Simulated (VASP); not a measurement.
**GaPO4: NMR shieldings**

What are the shielding tensors of GaPO4? The cell has space group I-4, a computed entry that need not be the common form of this compound. The start is a computed cell from the Materials Project.

Main program and level: VASP 6.6.1; LDA; plane waves and PAW (Ga_d, P, O), in the first sound run; inputs show where later runs differ.

Most raw output is cut from this account.

## 1. The structure

It takes space group I-4 (No. 82, tetragonal). Conventional cell: a = 4.899 Å, b = 4.899 Å, c = 7.415 Å, α = 90.00°, β = 90.00°, γ = 90.00°. Nearest to Ga lie 4 O at 1.83 Å. Nearest to P lie 4 O at 1.53 Å. Nearest to O lie 1 P at 1.53 Å and 1 Ga at 1.83 Å. Farther neighbours and most contacts between anions are not listed.

As a file:

```cif
data_structure
_symmetry_space_group_name_H-M 'P 1'
_symmetry_Int_Tables_number 1
_cell_length_a 5.0739
_cell_length_b 5.0739
_cell_length_c 5.0739
_cell_angle_alpha 122.271
_cell_angle_beta 122.271
_cell_angle_gamma 86.110
_cell_volume 88.97
loop_
_atom_site_label
_atom_site_type_symbol
_atom_site_fract_x
_atom_site_fract_y
_atom_site_fract_z
_atom_site_occupancy
Ga1 Ga 0.00000 0.00000 0.00000 1
P2 P 0.25000 0.75000 0.50000 1
O3 O 0.99756 0.41489 0.14253 1
O4 O 0.27236 0.85503 0.85747 1
O5 O 0.14497 0.00244 0.41732 1
O6 O 0.58511 0.72764 0.58268 1
```

## 2. Ground state

A ground-state run shows first whether the cell has a gap, which the next steps need; its size sets how fine their mesh has to be.

File INCAR:

```
SYSTEM = GaPO4
PREC = Accurate
ENCUT = 520
EDIFF = 1E-07
NELM = 100
ISMEAR = 0
SIGMA = 0.01
LREAL = .FALSE.
ALGO = Normal
GGA = CA
NBANDS = 27
LORBIT = 11
LWAVE = .FALSE.
LCHARG = .FALSE.
KPAR = 4
```

File POSCAR:

```
GaPO4
1.0
   -2.4493689089      2.4493689089      3.7074801552
    2.4493689089     -2.4493689089      3.7074801552
    2.4493689089      2.4493689089     -3.7074801552
Ga P O
1 1 4
Direct
    0.0000000000      0.0000000000      0.0000000000
    0.2500000000      0.7500000000      0.5000000000
    0.9975620500      0.4148853700      0.1425289900
    0.2723563800      0.8550330600      0.8574710100
    0.1449669400      0.0024379500      0.4173233200
    0.5851146300      0.7276436200      0.5826766800
```

File KPOINTS:

```
Automatic mesh
0
Gamma
6 6 6
0 0 0
```

PAW data sets: Ga_d, P and O (PBE family, release 64).

Started as:

```
> mpirun -np 4 vasp_std
```

It took 26 s on 4 MPI ranks of Intel Xeon Platinum 8259CL at 2.50GHz (Skylake/Cascade Lake), shared host; peak memory 0.94 GiB; 97 s of CPU time.

The gap is read on the k-mesh alone, so it is an upper bound where the band edges lie off the mesh. The PAW data sets were made with PBE, though LDA sets exist; this is a small mismatch.

This step gave:

```yaml
free_energy_toten: -45.37 eV
fermi_energy: -0.7351 eV
pressure: -1.104 GPa
gap_on_the_k_mesh: 4.717 eV
least_direct_gap_on_the_k_mesh: 4.992 eV
```

The cell has a gap of 4.72 eV on this mesh. Spin-orbit coupling is left out, which can shift or reorder these edges. Forces of up to 0.51 eV/Å remain in these settings, with PBE data sets under LDA.

## 3. Shielding tensors

This step: chemical shifts by linear response (GIPAW), LDA; plane waves and PAW (Ga_d, P, O) (VASP 6.6.1).

LCHIMAG computes the induced currents by linear response. It needs tightly converged orbitals and a cutoff well above the default; LEFG adds the field gradients at no cost.

File INCAR:

```
SYSTEM = GaPO4
PREC = Accurate
ENCUT = 560
EDIFF = 1E-09
NELM = 100
ISMEAR = 0
SIGMA = 0.01
LREAL = .FALSE.
ALGO = Normal
GGA = CA
NBANDS = 27
LWAVE = .FALSE.
LCHARG = .FALSE.
KPAR = 4
LCHIMAG = .TRUE.
LEFG = .TRUE.
DQ = 0.001
ICHIBARE = 1
LNMR_SYM_RED = .TRUE.
```

POSCAR is that of step 2.

KPOINTS is that of step 2.

Potentials, in the order of the species: Ga_d, P and O (LDA family, release 64).

Started as:

```
> mpirun -np 4 vasp_std
```

The job ended after 15 min (4 MPI ranks; peak memory 2.7 GiB).

The atoms bear forces, and field gradients depend strongly on their positions.

This step gave:

| Property | Result |
| --- | --- |
| free energy (TOTEN) | -45.40 eV |
| Fermi energy | -0.6968 eV |
| pressure | -2.003 GPa |
| least direct gap on the k-mesh | 4.989 eV |

Valence and core; the G = 0 term is that of a spherical sample. NMR shielding, by row:

| atom | isotropic shielding (ppm) | span (ppm) | skew | isotropic shielding without the G = 0 term (ppm) |
| --- | --- | --- | --- | --- |
| Ga1 | 1547 | 15.66 | -1 | 1539 |
| P2 | 290.7 | 10.48 | 1 | 283 |
| O3 | 186.5 | 80.12 | 0.8466 | 178.8 |
| O4 | 186.5 | 80.12 | 0.8466 | 178.8 |
| O5 | 186.5 | 80.12 | 0.8466 | 178.8 |
| O6 | 186.5 | 80.12 | 0.8466 | 178.8 |

Ordered as |Vzz| ≥ |Vxx| ≥ |Vyy|, the program's way. Electric field gradients, by row:

| atom | Vxx (V/Å²) | Vyy (V/Å²) | Vzz (V/Å²) | asymmetry |
| --- | --- | --- | --- | --- |
| Ga1 | -2.9 | -2.893 | 5.793 | 0.001 |
| P2 | 0.575 | 0.574 | -1.15 | 0.001 |
| O3 | -73.8 | -32.09 | 105.9 | 0.394 |
| O4 | -73.8 | -32.09 | 105.9 | 0.394 |
| O5 | -73.8 | -32.09 | 105.9 | 0.394 |
| O6 | -73.8 | -32.09 | 105.9 | 0.394 |

## 4. What came out

```yaml
ga_isotropic_shielding: 1547.1 ppm
p_isotropic_shielding: 290.7 ppm
o_isotropic_shielding: 186.5 ppm
```

At LDA the isotropic shieldings are Ga 1547.1 ppm; P 290.7 ppm; O 186.5 ppm. The widest tensor is that of O3, with a span (largest less smallest principal value) of 80.1 ppm. The largest field gradient is Vzz = 106 V/Å² at O3. Shifts were not obtained, since a shift is the shielding of a reference compound, computed alike, less these values. The G = 0 term is the part set by the sample's shape, taken here for a sphere. No finer mesh was run, so convergence in it isn't shown. VASP's guide advises NLSPLINE for shieldings, which this input doesn't set; the effect wasn't tested. The cell has space group I-4, a computed entry that need not be the common form of this compound. The atoms weren't relaxed and carry forces of up to 0.27 eV/Å at LDA in the first shielding run, so the numbers belong to the given coordinates, and a relaxation would change them.

[Lines on the potential files, build, host, timing and source positions are cut from VASP's logs without a mark.]

[Logs are printed without paths, hosts, clocks, repeated set-up lines and the standing remarks that a program may print on its own settings, such as how far it seeks lower states.]

[Hosts, paths, dates, database ids (printed as entryN), source tags and the programs' standing remarks are cut or masked in the printed files.]
